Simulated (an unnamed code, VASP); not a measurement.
## BN in two plane-wave programs

One calculation is typed for both programs; each brings its own data sets. How far apart do they land? The two relaxations start from unlike cells of this crystal (the structure described is the unnamed code's start), so only their ends are compared.

Main program and level: unnamed code; plane waves, with VASP 6.6.1 beside it; RPBE.

## 1. Starting point

It takes space group P6_3/mmc (No. 194, hexagonal). The conventional cell has a = 2.504 Å, b = 2.504 Å, c = 6.661 Å, α = 90.00°, β = 90.00°, γ = 120.00°. Nearest to B lie 3 N at 1.45 Å. N has 3 B at 1.45 Å nearest. Farther neighbours and most contacts between anions are not listed.

Coordinates:

```cif
data_structure
_symmetry_space_group_name_H-M 'P 1'
_symmetry_Int_Tables_number 1
_cell_length_a 2.5040
_cell_length_b 2.5040
_cell_length_c 6.6612
_cell_angle_alpha 90.000
_cell_angle_beta 90.000
_cell_angle_gamma 120.000
_cell_volume 36.17
loop_
_atom_site_label
_atom_site_type_symbol
_atom_site_fract_x
_atom_site_fract_y
_atom_site_fract_z
_atom_site_occupancy
B1 B 0.33333 0.66667 0.25000 1
B2 B 0.66667 0.33333 0.75000 1
N3 N 0.33333 0.66667 0.75000 1
N4 N 0.66667 0.33333 0.25000 1
```

## 2. The unnamed code: relaxation of cell and atoms, RPBE

The unnamed code runs on its default PAW (the set named soft_2) files.

The relaxed volume is the usual yardstick between codes: in a stiff, nearly cubic crystal its relative difference is about their pressure difference at one cell divided by the bulk modulus.

Input file input.yaml:

```yaml
crystal:
  lattice:
    - [2.50399, 0.0, 0.0]
    - [-1.251995, 2.1685189508, 0.0]
    - [0.0, 0.0, 6.6612]
  atoms:
    - { symbol: B, position: [0.3333333333, 0.6666666667, 0.25] }
    - { symbol: B, position: [0.6666666667, 0.3333333333, 0.75] }
    - { symbol: "N", position: [0.3333333333, 0.6666666667, 0.75] }
    - { symbol: "N", position: [0.6666666667, 0.3333333333, 0.25] }
kpoints:
  mp_grid: { grid: [9, 9, 4] }
hamiltonian:
  xc: rpbe
scf:
  occupations: { method: gaussian, width: 0.02 }
output:
  forces: true
  stress: true
  eigenvalues: true
relax:
  adjacent_minimum: "off"
  f_tol: 0.005
  max_steps: 60
  cell: { stress_tol: 0.03 }
```

Launch:

```bash
dft run input.yaml --threads 4 --pin off --max-ram 8192MiB --backend cpu --events-out ev --progress --plain --runs-dir out
```

Numbers of over 12 decimals in the logs are rounded to 6 here.

What it wrote:

```text
Engine: dft, aarch64-unknown-linux-gnu
Pseudopotentials: kind: paw
Pseudopotential: B, paw, valence charge 3, recommended cutoff 420 eV (normal), B.paw
Pseudopotential: N, paw, valence charge 5, recommended cutoff 420 eV (normal), N.paw
Functional definition: RPBE
  parameter kappa = 0.804
  parameter beta = 0.066725
  exchange = rpbe_x(kappa = kappa, mu = beta*pi^2/3)
  correlation = pbe_c(beta = beta)
Crystal: 4 atoms, lattice volume = 36.170 Å³
Basis set: ecut = 420 eV, 713 PW (Γ), exchange–correlation on 36×36×90 points (8 copies of the dense FFT grid, shifted against one another)
Bands: 12, of which v1, the nominal top of the filled ones, is band 8 counted from 1 (7 counted from 0)
Symmetry: 24 space group operations
Space group: P63/mmc (ITA 194), of the structure as read, at distance tolerance 3.3e-5 Å
k-points: 36 of 324
Non-local potential: B, projectors of the file, l = 0: 2, l = 1: 2, l = 2: 1
Non-local potential: N, projectors of the file, l = 0: 2, l = 1: 2, l = 2: 1
PAW form: soft (Blöchl's): semilocal exchange-correlation on the pseudo side does not see the compensation charge
PAW frozen core: B, regenerated for the run's functional, and the local potential with it (the file was generated under x = pbe(κ = 0.804, μ = 0.219515), c = pbe(β = 0.066725))
PAW frozen core: N, regenerated for the run's functional, and the local potential with it (the file was generated under x = pbe(κ = 0.804, μ = 0.219515), c = pbe(β = 0.066725))
PAW one-centre angular grid: B, 110 points (default); XC on 64 Gauss nodes
PAW one-centre angular grid: N, 110 points (default); XC on 64 Gauss nodes
Initial density: superposition of atomic densities (neutral atoms: chi_scale 0, normalization atom), corrected by the library's trained network
Initial wavefunctions: pseudopotential atomic-orbital guess
Functional: x = rpbe, c = pbe(β = 0.066725)
SCF iter   1: F=—  HF=-1089.981905 eV  |F-HF|=—  |Δ(HF+E_count)|=         —  Δρ=3.22e-3  dr2=1.77e-3  ethr=1.77e-3  ⟨swp⟩=6.4  Hψ=2714  notcnv=0
preconditioner: auto → none  [insulator: Δε(μ)=4.526 eV  Ē_g=15.965 eV  σ=0.020 eV  W_gap=1.00  n_scr=4 (ndim 8)  ℏωp=24.7 eV  f_vac=0.023  D(μ)=0.00/eV (n_scr^D=0)  ε∞_Penn≈3.4]
SCF iter   2: F=—  HF=-1089.983381 eV  |F-HF|=—  |Δ(HF+E_count)|=   1.48e-3  Δρ=1.70e-3  dr2=3.36e-4  ethr=1.10e-5  ⟨swp⟩=2.7  Hψ=1073  notcnv=0
SCF iter   3: F=—  HF=-1089.983987 eV  |F-HF|=—  |Δ(HF+E_count)|=   6.05e-4  Δρ=5.45e-4  dr2=9.97e-5  ethr=2.10e-6  ⟨swp⟩=2.0  Hψ=798  notcnv=0
SCF iter   4: F=—  HF=-1089.983996 eV  |F-HF|=—  |Δ(HF+E_count)|=   9.10e-6  Δρ=6.13e-5  dr2=1.04e-6  ethr=6.23e-7  ⟨swp⟩=2.1  Hψ=680  notcnv=0
iter 5 did not close the SCF: its close was put off for the readings that it lacked (scf_convergence_deferred on its scf_iter line)
SCF iter   5: F=-1089.983997 eV  HF=-1089.983997 eV  |F-HF|=4.91e-8  |Δ(HF+E_count)|=   1.56e-6  Δρ=1.04e-5  dr2=1.63e-8  ethr=6.48e-9  ⟨swp⟩=2.0  Hψ=716  notcnv=0
SCF iter   6: F=-1089.983997 eV  HF=-1089.983997 eV  |F-HF|=1.10e-9  |Δ(HF+E_count)|=   5.53e-8  Δρ=1.75e-6  dr2=4.66e-10  ethr=1.02e-10  ⟨swp⟩=2.2  Hψ=1474  notcnv=0
SCF 1 converged in 6 iterations: F = -1089.983997 eV  dr2 = 4.66e-10
  greatest PAW one-centre occupation: 0.800 electrons in one spin orbital (limit 2), on the N atom at site 3 (counted from 0), in its partial waves of l = 0
relax step   1: F+E_penalty+E_count = -1089.98399734 eV  Δ(F+E_penalty+E_count) = +0.000e0 eV  max|allowed force component| = 3.504e-16 eV/Å  Δτ_max = 0.0000 Å  P = +7.213 GPa  Ω = 36.170 Å³  (6 SCF iters, dr2 threshold 1.00e-7 eV, accepted)
[...]
relax step  34: F+E_penalty+E_count = -1090.13581214 eV  Δ(F+E_penalty+E_count) = +1.042e-3 eV  max|allowed force component| = 1.189e-15 eV/Å  Δτ_max = 0.0000 Å  P = -0.001 GPa  Ω = 53.185 Å³  energy of the carried Pulay correction = -1.126e-3 eV  (6 SCF iters, dr2 threshold 8.85e-9 eV, accepted)
[...]
relax step  35: F+E_penalty+E_count = -1090.13699668 eV  Δ(F+E_penalty+E_count) = -1.185e-3 eV  max|allowed force component| = 1.321e-15 eV/Å  Δτ_max = 0.0000 Å  P = +0.007 GPa  Ω = 53.185 Å³  stress off target by 4.12e-2 GPa  SCF on the basis re-selected at this cell (its energy is not comparable with the rows above)  (5 SCF iters)
[...]
relax step  36: F+E_penalty+E_count = -1090.13624062 eV  Δ(F+E_penalty+E_count) = +7.561e-4 eV  max|allowed force component| = 1.779e-15 eV/Å  Δτ_max = 0.0000 Å  P = -0.000 GPa  Ω = 53.495 Å³  energy of the carried Pulay correction = -7.984e-4 eV  (6 SCF iters, dr2 threshold 4.25e-9 eV, accepted)
[...]
relax step  37: F+E_penalty+E_count = -1090.13703741 eV  Δ(F+E_penalty+E_count) = -7.968e-4 eV  max|allowed force component| = 2.049e-15 eV/Å  Δτ_max = 0.0000 Å  P = +0.004 GPa  Ω = 53.495 Å³  stress off target by 2.65e-2 GPa  SCF on the basis re-selected at this cell (its energy is not comparable with the rows above)  (5 SCF iters)
basis re-selected at this cell: Δ(F+E_penalty+E_count) = -7.968e-4 eV, ΔP = +0.004 GPa vs the last step (what re-selecting the basis moved, of the pressure what is left beyond the Pulay correction that the steps carried, after the strain that the cell walked since its last selection, with what the two solves' SCF thresholds leave and, on support functions, any second-order correction that the steps lacked; it is no m [...]
SCF converged after 5 iterations
Free energy (F): -1090.137037 eV
Harris-Foulkes:  -1090.137037 eV  (|F-HF|=5.53e-11)
Internal energy: -1090.137037 eV  (E = F + TS)
E sigma→0 (E₀):  -1090.137037 eV
Fermi energy:    3.564005 eV
--- Per-component energies (eV) ---
  E_band       = -90.401241
  E_kinetic    = 364.287473
  E_local      = -1167.718895  (includes V_loc(G=0)·N_el)
  E_nonlocal   = 112.917919
  E_hartree    = 436.072383
  E_xc         = -184.484195
  E_vxc        = -228.281593  (∫ρ·V_xc dr)
  E_paw        = -417.834325  (= ΣΔE_a)
  E_vpaw       = -43.751104  (= ΣTr[D̂ρ^β])
  E_aug_tail   = 0.000202  (compensation charges beyond the density's cutoff)
  E_ewald      = -233.319868
  E_core_change = -0.057731  (= ΣΔE_core)
  E_smearing   = -0.000000  (= −TS)
  E_closure    = 0.000000  (closes the sum)
  Σ components = -1090.137037   (vs F -1090.137037, Δ=0.00e0)
--- Forces (eV/Å), atoms counted from 1 ---
  atom   1  B      0.00000000    -0.00000000     0.00000000
  atom   2  B     -0.00000000     0.00000000    -0.00000000
  atom   3  N      0.00000000    -0.00000000     0.00000000
  atom   4  N     -0.00000000     0.00000000    -0.00000000
  max |Σ_I F_I| component: 1.85e-16 eV/Å
--- Stress (GPa, compression-positive) ---
       -0.007168      -0.000000      -0.000000
       -0.000000      -0.007168       0.000000
       -0.000000       0.000000       0.026547
  P = ⅓ Tr σ = 0.0041 GPa (0.041 kbar)
--- Band table (eV; the first three rows and the last of 36) ---
  k-point 0: bands = [... 4 lower, 0.0909, 0.0909, 0.0914, 0.0914, 5.6891, 8.0250, 9.8420, 12.9125]
  k-point 1: bands = [... 4 lower, 0.0911, 0.0911, 0.0917, 0.0917, 5.9082, 7.4048, 10.5614, 12.5924]
  k-point 2: bands = [... 4 lower, 0.0911, 0.0911, 0.0911, 0.0911, 6.5249, 6.5249, 11.6888, 11.6888]
  k-point 35: bands = [... 4 lower, -5.7242, -5.7242, 1.4386, 1.4386, 6.1307, 6.1307, 13.7817, 13.7817]
--- Relaxed structure (27 steps of the walk, 27 accepted, 10 SCFs on fresh bases) ---
  F+E_penalty+E_count = -1090.13703741 eV   max|allowed force component| = 2.049e-15 eV/Å   (the final SCF, on the basis selected at the relaxed cell)
  cell:  # Å, volume = 53.4952 Å³
    - [2.524148, 0, 0]
    - [-1.262074, 2.185976, 0]
    - [0, 0, 9.695154]
  atoms:
    - { symbol: B, position: [0.333333, 0.666667, 0.250000] }
    - { symbol: B, position: [0.666667, 0.333333, 0.750000] }
    - { symbol: N, position: [0.333333, 0.666667, 0.750000] }
    - { symbol: N, position: [0.666667, 0.333333, 0.250000] }
```

The job ended after 13 s (4 threads of Arm Neoverse V2, shared host; peak memory 0.33 GiB).

## 3. VASP: relaxation of cell and atoms, RPBE

Its own start cell and the same functional, mesh and smearing now go to VASP, with its own data sets.

Lines of VASP's logs that name or quote its potential files are left out.

Input file INCAR:

```
SYSTEM = BN
PREC = Accurate
ENCUT = 600
EDIFF = 1E-07
NELM = 120
ISMEAR = 0
SIGMA = 0.02
LREAL = .FALSE.
ALGO = Normal
GGA = RP
NBANDS = 14
LORBIT = 11
LWAVE = .FALSE.
LCHARG = .FALSE.
ISIF = 3
IBRION = 2
NSW = 80
EDIFFG = -0.005
LASPH = .TRUE.
GGA_COMPAT = .FALSE.
NELMIN = 4
EFERMI = MIDGAP
KPAR = 2
```

Input file POSCAR:

```
BN
1.0
    2.5240047946      0.0000000000      0.0000000000
   -1.2620023973      2.1858523216      0.0000000000
    0.0000000000      0.0000000000      8.0100932696
B N
2 2
Direct
    0.3333331028      0.6666666667      0.2500000000
    0.6666664362      0.3333333333      0.7500000000
    0.3333331028      0.6666666667      0.7500000000
    0.6666664362      0.3333333333      0.2500000000
```

Input file KPOINTS:

```
Automatic mesh
0
Gamma
9 9 4
0 0 0
```

Potentials, in the order of the species: B and N (PBE family, release 64).

Launch:

```bash
mpirun -np 2 vasp_std
```

What it wrote:

```text
[banner, memory and clock lines left out]
running    2 mpi-ranks, on    1 nodes
 distrk:  each k-point on    1 cores,    2 groups
 distr:  one band on    1 cores,    1 groups

 POSCAR found type information on POSCAR B N
 POSCAR found :  2 types and       4 ions
|                                                                             |
|               ----> ADVICE to this user running VASP <----                  |
|                                                                             |
|     You enforced a specific xc type in the INCAR file but a different       |
|     [... a line on the potential file left out ...]
|     I HOPE YOU KNOW WHAT YOU ARE DOING!                                     |
|                                                                             |

 LDA part: xc-table for (Slater+PW92), standard interpolation
 POSCAR, INCAR and KPOINTS ok, starting setup
 FFT: planning ... GRIDC
 FFT: planning ... GRID_SOFT
 FFT: planning ... GRID
 WAVECAR not read
 entering main loop
       N       E                     dE             d eps       ncg     rms          rms(c)
DAV:   1     0.723965501850E+02    0.72397E+02   -0.85999E+03  1016   0.116E+03
DAV:   2    -0.320907443917E+02   -0.10449E+03   -0.93462E+02  1432   0.256E+02
DAV:   3    -0.372203246588E+02   -0.51296E+01   -0.50925E+01  1320   0.585E+01
DAV:   4    -0.372759825802E+02   -0.55658E-01   -0.55633E-01  1208   0.653E+00
DAV:   5    -0.372767780473E+02   -0.79547E-03   -0.79527E-03  1356   0.788E-01    0.111E+01
DAV:   6    -0.341594045396E+02    0.31174E+01   -0.64728E+00  1242   0.208E+01    0.502E+00
DAV:   7    -0.338970992985E+02    0.26231E+00   -0.54155E-01  1266   0.594E+00    0.315E+00
DAV:   8    -0.338221371453E+02    0.74962E-01   -0.31332E-01  1218   0.388E+00    0.515E-01
DAV:   9    -0.338190254877E+02    0.31117E-02   -0.19038E-02  1110   0.117E+00    0.191E-01
DAV:  10    -0.338218864332E+02   -0.28609E-02   -0.29236E-03  1032   0.466E-01    0.433E-02
DAV:  11    -0.338221885642E+02   -0.30213E-03   -0.35851E-04  1212   0.196E-01    0.305E-02
DAV:  12    -0.338222045033E+02   -0.15939E-04   -0.51928E-05  1092   0.672E-02    0.494E-03
DAV:  13    -0.338222055977E+02   -0.10944E-05   -0.29505E-06  1350   0.143E-02    0.122E-03
DAV:  14    -0.338222059334E+02   -0.33576E-06   -0.39619E-07  1056   0.612E-03    0.581E-04
DAV:  15    -0.338222059292E+02    0.42141E-08   -0.16781E-08  1032   0.140E-03
   1 F= -.33822206E+02 E0= -.33822206E+02  d E =-.338222E+02
[... from here on, the cycles between the ionic steps are left out ...]
   2 F= -.33822874E+02 E0= -.33822874E+02  d E =-.668009E-03
   3 F= -.33824677E+02 E0= -.33824677E+02  d E =-.247146E-02
   9 F= -.33832375E+02 E0= -.33832375E+02  d E =-.263653E-02
  10 F= -.33834507E+02 E0= -.33834507E+02  d E =-.476870E-02
  11 F= -.33836404E+02 E0= -.33836404E+02  d E =-.666544E-02
  12 F= -.33836403E+02 E0= -.33836403E+02  d E =-.666471E-02
  13 F= -.33836413E+02 E0= -.33836413E+02  d E =-.667511E-02
  14 F= -.33836415E+02 E0= -.33836415E+02  d E =-.667692E-02
  15 F= -.33836439E+02 E0= -.33836439E+02  d E =-.234555E-04
  16 F= -.33836481E+02 E0= -.33836481E+02  d E =-.656742E-04
  17 F= -.33836437E+02 E0= -.33836437E+02  d E =-.215654E-04
 curvature:  35.70 expect dE= 0.188E-02 dE for cont linesearch  0.114E-03
 ZBRENT: bracketing found
 ZBRENT: interpolating
 opt :   0.8199  next Energy=   -33.836489 (dE=-0.740E-04)
 bond charge predicted
       N       E                     dE             d eps       ncg     rms          rms(c)
DAV:   1    -0.338401784494E+02   -0.37417E-02   -0.11608E-01  1044   0.262E+00    0.283E-01
DAV:   2    -0.338374020361E+02    0.27764E-02   -0.32837E-03  1122   0.502E-01    0.124E-01
DAV:   3    -0.338366363873E+02    0.76565E-03   -0.14148E-03  1218   0.269E-01    0.478E-02
DAV:   4    -0.338365132275E+02    0.12316E-03   -0.18670E-04  1188   0.113E-01    0.176E-02
DAV:   5    -0.338364913126E+02    0.21915E-04   -0.50655E-05  1254   0.547E-02    0.105E-02
DAV:   6    -0.338364855150E+02    0.57976E-05   -0.86999E-06  1038   0.266E-02    0.133E-03
DAV:   7    -0.338364855048E+02    0.10145E-07   -0.21526E-07  1260   0.414E-03
  18 F= -.33836486E+02 E0= -.33836486E+02  d E =-.704402E-04
 curvature:  -2.59 expect dE=-0.594E-05 dE for cont linesearch -0.554E-06
 trial: gam=-0.08903 g(F)=  0.144E-41 g(S)=  0.229E-05 ort =-0.346E-04 (trialstep = 0.275E+00)
 search vector abs. value=  0.529E-04
 reached required accuracy - stopping structural energy minimisation
```

Hardware: 2 MPI ranks of AMD EPYC 7B13 (Zen 3), shared host.

(Continued in part 2 of 2.)

[Lines on the potential files, build, host, timing and source positions are cut from VASP's logs without a mark.]

[Logs are printed without paths, hosts, clocks, repeated set-up lines and the standing remarks that a program may print on its own settings, such as how far it seeks lower states.]

[Hosts, paths, dates, database ids (printed as entryN), source tags and the programs' standing remarks are cut or masked in the printed files.]

[VASP runs that did not converge can be left out without a line of their own.]
